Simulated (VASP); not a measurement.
# Ac (Fm-3m) in VASP: further runs

One crystal, Ac, is run at these levels: PBE+D3(BJ); tasks: single point.

Program: VASP 6.6.1. These are calculated values, not measurements. Logs are shortened: lines on timing, memory, paths and dates and some standing lists are left out, and cuts for length are marked.

### Step 1. The structure

Symmetry: Fm-3m, No. 225, cubic system. The conventional cell has a = 5.239 Å, b = 5.239 Å, c = 5.239 Å, α = 90.00°, β = 90.00°, γ = 90.00°. Ac (site symmetry m-3m) is surrounded by 12 Ac at 3.70 Å.

### Step 2. Single point, PBE+D3(BJ), non-collinear spin, zero start, spin-orbit coupling

File INCAR:

```
SYSTEM = Ac
ALGO = Normal
EDIFF = 1E-7
ENCUT = 520
GGA = PE
GGA_COMPAT = .FALSE.
ISIF = 2
ISMEAR = -1
IVDW = 12
LASPH = .TRUE.
LCHARG = .TRUE.
LMAXMIX = 6
LORBIT = 11
LORBMOM = .TRUE.
LREAL = .FALSE.
LSORBIT = .TRUE.
LVHAR = .TRUE.
LWAVE = .FALSE.
MAGMOM = 0 0 0
NBANDS = 22
NELM = 150
PREC = Accurate
SIGMA = 0.05
```

File KPOINTS:

```
k-points
0
G
  9 9 9
  0 0 0
```

File POSCAR:

```
Ac
1.0
    0.0000000000      2.6196104654      2.6196104654
    2.6196104654      0.0000000000      2.6196104654
    2.6196104654      2.6196104654      0.0000000000
Ac
1
Direct
    0.0000000000      0.0000000000      0.0000000000
```

Potentials or basis: VASP PAW PBE potentials, release 64 (Ac).

The run is started by

```sh
$ cat potpaw_PBE.64/Ac/POTCAR > POTCAR
$ mpirun -np 1 vasp_ncl > vasp.out
```

OUTCAR:

```text
SYSTEM = Ac
   EDIFF = 1E-7
   ENCUT = 520
   GGA = PE
   ISIF = 2
   ISMEAR = -1
   IVDW = 12
   LASPH = .TRUE.
   LORBIT = 11
   LREAL = .FALSE.
   LSORBIT = .TRUE.
   NELM = 150
   PREC = Accurate
 IVDW          = 12

 ion  position               nearest neighbor table
   1  0.000  0.000  0.000-

  LATTYP: Found a face centered cubic cell.
 ALAT       =     5.2392209308

  Lattice vectors:

 A1 = (   0.0000000000,   2.6196104654,   2.6196104654)
 A2 = (   2.6196104654,   0.0000000000,   2.6196104654)
 A3 = (   2.6196104654,   2.6196104654,   0.0000000000)

Analysis of symmetry for initial positions (statically):
=====================================================================
 Subroutine PRICEL returns:
 Original cell was already a primitive cell.

 Routine SETGRP: Setting up the symmetry group for a
 face centered cubic supercell.

 Subroutine GETGRP returns: Found 48 space group operations
 (whereof 48 operations were pure point group operations)
 out of a pool of 48 trial point group operations.

The static configuration has the point symmetry O_h .

Analysis of symmetry for dynamics (positions and initial velocities):
=====================================================================
 Subroutine PRICEL returns:
 Original cell was already a primitive cell.

 Routine SETGRP: Setting up the symmetry group for a
 face centered cubic supercell.

 Subroutine GETGRP returns: Found 48 space group operations
 (whereof 48 operations were pure point group operations)
 out of a pool of 48 trial point group operations.

The dynamic configuration has the point symmetry O_h .

Analysis of structural, dynamic, and magnetic symmetry:
=====================================================================
 Subroutine PRICEL returns:
 Original cell was already a primitive cell.

 Routine SETGRP: Setting up the symmetry group for a
 face centered cubic supercell.

 Subroutine GETGRP returns: Found 48 space group operations
 (whereof 48 operations were pure point group operations)
 out of a pool of 48 trial point group operations.

The overall configuration has the point symmetry O_h .

 Subroutine INISYM returns: Found 48 space group operations
 (whereof 48 operations are pure point group operations),
 and found     1 'primitive' translations

----------------------------------------------------------------------------------------

                                     Primitive cell

  volume of cell :      35.9534

  direct lattice vectors                    reciprocal lattice vectors
     0.000000000  2.619610465  2.619610465    -0.190868072  0.190868072  0.190868072
     2.619610465  0.000000000  2.619610465     0.190868072 -0.190868072  0.190868072
     2.619610465  2.619610465  0.000000000     0.190868072  0.190868072 -0.190868072

  length of vectors
     3.704688648  3.704688648  3.704688648     0.330593199  0.330593199  0.330593199

  position of ions in fractional coordinates (direct lattice)
     0.000000000  0.000000000  0.000000000

  ion indices of the primitive-cell ions
   primitive index   ion index
                 1           1

----------------------------------------------------------------------------------------

 KPOINTS: k-points

Automatic generation of k-mesh.
 Grid dimensions read from file:
 generate k-points for:    9    9    9

 Generating k-lattice:

  Cartesian coordinates                     Fractional coordinates (reciprocal lattice)
    -0.021207564  0.021207564  0.021207564     0.111111111  0.000000000  0.000000000
     0.021207564 -0.021207564  0.021207564     0.000000000  0.111111111  0.000000000
     0.021207564  0.021207564 -0.021207564     0.000000000  0.000000000  0.111111111

  Length of vectors
     0.036732578  0.036732578  0.036732578

  Shift w.r.t. Gamma in fractional coordinates (k-lattice)
     0.000000000  0.000000000  0.000000000

 Subroutine IBZKPT returns following result:
 ===========================================

 Found     35 irreducible k-points:

 Following reciprocal coordinates:
            Coordinates               Weight
  0.000000  0.000000  0.000000      1.000000
  0.111111  0.000000  0.000000      8.000000
  0.222222  0.000000  0.000000      8.000000
  0.333333  0.000000  0.000000      8.000000
  0.444444  0.000000  0.000000      8.000000
  0.111111  0.111111  0.000000      6.000000
[... 16 lines left out ...]
 -0.333333  0.333333  0.000000     12.000000
  0.444444  0.444444  0.000000      6.000000
 [... further k-points ...]
   k-points           NKPTS =     35   k-points in BZ     NKDIM =     35   number of bands    NBANDS=     22
   number of dos      NEDOS =    301   number of ions     NIONS =      1
   total plane-waves  NPLWV =  21952
   dimension x,y,z NGX =    28 NGY =   28 NGZ =   28
   dimension x,y,z NGXF=    56 NGYF=   56 NGZF=   56
   ions per type =               1
   NGX,Y,Z   is equivalent  to a cutoff of  12.56, 12.56, 12.56 a.u.
   NGXF,Y,Z  is equivalent  to a cutoff of  25.13, 25.13, 25.13 a.u.
 SYSTEM =  Ac
   PREC   = accura    normal or accurate (medium, high low for compatibility)
   ISTART =      0    job   : 0-new  1-cont  2-samecut
   ICHARG =      2    charge: 1-file 2-atom 10-const
   ISPIN  =      1    spin polarized calculation?
   LNONCOLLINEAR =      T non collinear calculations
   LSORBIT =      T    spin-orbit coupling
   LASPH  =      T    aspherical Exc in radial PAW
   ENCUT  =  520.0 eV  38.22 Ry    6.18 a.u.   6.89  6.89  6.89*2*pi/ulx,y,z
   NELM   =    150;   NELMIN=  2; NELMDL= -5     # of ELM steps
   EDIFF  = 0.1E-06   stopping-criterion for ELM
   LREAL  =      F    real-space projection
   EDIFFG = 0.1E-05   stopping-criterion for IOM
   NSW    =      0    number of steps for IOM
   IBRION =     -1    ionic relax: 0-MD 1-quasi-New 2-CG
   NFREE  =      0    steps in history (QN), initial steepest desc. (CG)
   ISIF   =      2    stress and relaxation
   ISYM   =      2    0-nonsym 1-usesym 2-fastsym
   POTIM  = 0.5000    time-step for ionic-motion
   TEBEG  =    0.0;   TEEND  =   0.0 temperature during run
   PSTRESS=    0.0 pullay stress
   NELECT =      11.0000    total number of electrons
   NUPDOWN=      -1.0000    fix difference up-down
   EMIN   =  10.00;   EMAX   =-10.00  energy-range for DOS
   EFERMI =   0.00;   METHOD = LEGACY
   ISMEAR =    -1;   SIGMA  =   0.05  broadening in eV -4-tet -1-fermi 0-gaus
   EFERMI_NEDOS =   21; number of points for ismear=-14 and -15
   IALGO  =     38    algorithm
   IMIX   =      4    mixing-type and parameters
     AMIX     =   0.40;   BMIX     =  1.00
     AMIX_MAG =   1.60;   BMIX_MAG =  1.00
  volume/ion in A,a.u.               =      35.95       242.63
  Fermi-wavevector in a.u.,A,eV,Ry     =   1.103127  2.084609 16.556795  1.216890
  Thomas-Fermi vector in A             =   2.239581
   LORBIT       =     11    0 simple, 1 ext, 2 COOP (PROOUT), +10 PAW based schemes
   GGA     = PE    functional components
   LHFCALC =     F    Hartree Fock is set to
   AEXX    =    0.0000 exact exchange contribution
   IVDW    =    12    specifies the selected vdW correction
   LEPSILON=     F    determine dielectric tensor
   LRPA    =     F    only Hartree local field effects (RPA)
  energy-cutoff  :      520.00
  volume of cell :       35.95
 maximum number of plane-waves:      1962
   NGX = 13   NGY = 13   NGZ = 13

 number of electron      10.9999999 magnetization       0.0000000      0.0000000      0.0000000

 number of electron      10.9999999 magnetization      -0.0000000     -0.0000000     -0.0000000

 Free energy of the ion-electron system (eV)
  ---------------------------------------------------
  ext. energy  EPLUGINS =         0.00000000
  ---------------------------------------------------
  free energy    TOTEN  =        -5.74429635 eV

  energy without entropy =       -5.73130782  energy(sigma->0) =       -5.73780208

 E-fermi :   8.0035     XC(G=0): -10.3706

 val. band max:        7.9198534897   @ k =  -0.2222   0.3333   0.1111
 cond. band min:       8.0225435137   @ k =  -0.4444   0.2222   0.0000
 fundamental gap:      0.1026900240
 Fermi energy:         8.0035483918

 k-point     1 :       0.0000    0.0000    0.0000
  band No.  band energies     occupation
      1     -27.2148      1.00000
      2     -27.2148      1.00000
      3     -10.3591      1.00000
      4     -10.3591      1.00000
      5      -4.0909      1.00000
      6      -4.0909      1.00000
[... 14 lines left out ...]
     21      12.1782      0.00000
     22      12.1845      0.00000

 k-point     2 :       0.1111    0.0000    0.0000
  band No.  band energies     occupation
      1     -27.1882      1.00000
      2     -27.1882      1.00000
      3     -10.4412      1.00000
      4     -10.4412      1.00000
      5      -4.4227      1.00000
      6      -4.4227      1.00000
[... 14 lines left out ...]
     21      11.8162      0.00000
     22      11.8164      0.00000

 k-point     3 :       0.2222    0.0000    0.0000
  band No.  band energies     occupation
      1     -27.1198      1.00000
      2     -27.1198      1.00000
      3     -10.6556      1.00000
      4     -10.6556      1.00000
      5      -5.1075      1.00000
      6      -5.1075      1.00000
[... 14 lines left out ...]
     21      11.5479      0.00000
     22      11.5479      0.00000
[... 476 lines left out ...]
 k-point    23 :      -0.3333    0.3333    0.0000
  band No.  band energies     occupation
      1     -26.9216      1.00000
      2     -26.9216      1.00000
      3     -11.1814      1.00000
      4     -11.1814      1.00000
      5      -6.1578      1.00000
      6      -6.1578      1.00000
[... 14 lines left out ...]
     21      13.8363      0.00000
     22      13.8386      0.00000

 k-point    24 :       0.4444    0.4444    0.0000
  band No.  band energies     occupation
      1     -26.9124      1.00000
      2     -26.9124      1.00000
      3     -11.2083      1.00000
      4     -11.2083      1.00000
      5      -6.1762      1.00000
      6      -6.1762      1.00000
[... 14 lines left out ...]
     21      14.0949      0.00000
     22      14.0985      0.00000

 [... further k-points ...]

------------------------ aborting loop because EDIFF is reached ----------------------------------------

 Edisp (eV)   -0.48965

 E8    (eV) :    -0.2763

  FORCE on cell =-STRESS in cart. coord.  units (eV):
  Direction    XX          YY          ZZ          XY          YZ          ZX
  --------------------------------------------------------------------------------------
  -------------------------------------------------------------------------------------
  Total       1.20457     1.20457     1.20457     0.00000     0.00000    -0.00000
  in kB      53.67879    53.67879    53.67879     0.00000     0.00000    -0.00000
  external pressure =       53.68 kB  Pullay stress =        0.00 kB

 VOLUME and BASIS-vectors are now :
 -----------------------------------------------------------------------------
  energy-cutoff  :      520.00
  volume of cell :       35.95
      direct lattice vectors                 reciprocal lattice vectors
     0.000000000  2.619610465  2.619610465    -0.190868072  0.190868072  0.190868072
     2.619610465  0.000000000  2.619610465     0.190868072 -0.190868072  0.190868072
     2.619610465  2.619610465  0.000000000     0.190868072  0.190868072 -0.190868072

 POSITION                                       TOTAL-FORCE (eV/Angst)
 -----------------------------------------------------------------------------------
      0.00000      0.00000      0.00000         0.000000      0.000000      0.000000
 -----------------------------------------------------------------------------------
    total drift:                                0.000000     -0.000000     -0.000000

  FREE ENERGIE OF THE ION-ELECTRON SYSTEM (eV)
  ---------------------------------------------------
  free  energy   TOTEN  =        -6.2339473321 eV

  energy  without entropy=       -6.2209587996  energy(sigma->0) =       -6.22745307

 orbital moment (x)

 # of ion     p       d       f       tot
 ------------------------------------------------
  1         0.000   0.000  -0.000   0.000
 ------------------------------------------------
            0.000   0.000  -0.000   0.000

 orbital moment (y)

 # of ion     p       d       f       tot
 ------------------------------------------------
  1         0.000  -0.000   0.000  -0.000
 ------------------------------------------------
            0.000  -0.000   0.000  -0.000

 orbital moment (z)

 # of ion     p       d       f       tot
 ------------------------------------------------
  1         0.000   0.000   0.000   0.000
 ------------------------------------------------
            0.000   0.000   0.000   0.000

 Spin-Orbit-Coupling matrix elements

 Ion:    1  E_soc:     -3.8229398
 l=   1
     0.0000000    -0.6321155    -0.6321155
    -0.6321155     0.0000000    -0.6321155
    -0.6321155    -0.6321155     0.0000000
 l=   2
     0.0000000    -0.0005831     0.0000000    -0.0005831    -0.0043559
    -0.0005831     0.0000000    -0.0032669    -0.0005831    -0.0010890
     0.0000000    -0.0032669     0.0000000    -0.0032669     0.0000000
    -0.0005831    -0.0005831    -0.0032669     0.0000000    -0.0010890
    -0.0043559    -0.0010890     0.0000000    -0.0010890     0.0000000
 l=   3
     0.0000000    -0.0000153     0.0000000     0.0000000     0.0000000    -0.0000059    -0.0000619
    -0.0000153     0.0000000    -0.0000254     0.0000000    -0.0000254    -0.0000407    -0.0000153
     0.0000000    -0.0000254     0.0000000    -0.0000434     0.0000005    -0.0000122     0.0000000
     0.0000000     0.0000000    -0.0000434     0.0000000    -0.0000434     0.0000000     0.0000000
     0.0000000    -0.0000254     0.0000005    -0.0000434     0.0000000    -0.0000122     0.0000000
    -0.0000059    -0.0000407    -0.0000122     0.0000000    -0.0000122     0.0000000    -0.0000059
    -0.0000619    -0.0000153     0.0000000     0.0000000     0.0000000    -0.0000059     0.0000000

 total charge

# of ion       s       p       d       f       tot
--------------------------------------------------
    1        2.136   5.496   0.845   0.069   8.546

 magnetization (x)

# of ion       s       p       d       f       tot
--------------------------------------------------
    1       -0.000  -0.000   0.000   0.000  -0.000

 magnetization (y)

# of ion       s       p       d       f       tot
--------------------------------------------------
    1        0.000   0.000  -0.000  -0.000  -0.000

 magnetization (z)

# of ion       s       p       d       f       tot
--------------------------------------------------
    1        0.000   0.000  -0.000  -0.000  -0.000
```

It took 1.9 min on 1 thread of AMD EPYC 7R43 (Zen 3), shared host; peak memory 0.24 GiB.

Results:

- Free energy: -6.2339 eV
- Pressure: 5.4 GPa
- Net moment: 0.00 μB per cell
- Valence electrons inside the program's atomic spheres: Ac 8.55
- Dispersion energy per atom: -0.490 eV

Moments on the atoms (μB; x, y, z):
```
Ac  0.00 0.00 0.00
```

### Step 3. Single point, PBE+D3(BJ), non-collinear spin, zero start, spin-orbit coupling

This run uses another cell than the first one, of 38.20 Å³/atom, 1.062 times its volume.

File INCAR:

```
  PREC = Accurate
  ENCUT = 520
  EDIFF = 1E-6
  ISMEAR = -1
  SIGMA = 0.05
  LREAL = False
  LASPH = True
  NELM = 150
  ALGO = Normal
  ISIF = 2
  LWAVE = False
  LCHARG = False
  MAGMOM = 0 0 0
  LORBIT = 11
  LSORBIT = True
  GGA_COMPAT = False
  LORBMOM = True
  LMAXMIX = 6
  GGA = PE
  IVDW = 12
  NBANDS = 22
```

File KPOINTS:

```
regular mesh
0
Gamma
  9 9 9
```

File POSCAR:

```
Ac
1.0
    0.0000000000      2.6730866052      2.6730866052
    2.6730866052      0.0000000000      2.6730866052
    2.6730866052      2.6730866052      0.0000000000
Ac
1
Direct
    0.0000000000      0.0000000000      0.0000000000
```

Potentials or basis: VASP PAW PBE potentials, release 64 (Ac).

The run is started by

```sh
$ cat potpaw_PBE.64/Ac/POTCAR > POTCAR
$ mpirun -np 1 vasp_ncl > vasp.out
```

It took 82 s on 1 thread of AMD EPYC 7R43 (Zen 3), shared host; peak memory 0.25 GiB.

It converged, with:

- Free energy: -6.2925 eV
- Pressure: 3.1 GPa
- Net moment: 0.00 μB per cell
- Valence electrons inside the program's atomic spheres: Ac 8.49
- Dispersion energy per atom: -0.460 eV

Moments on the atoms (μB; x, y, z):
```
Ac  0.00 0.00 0.00
```
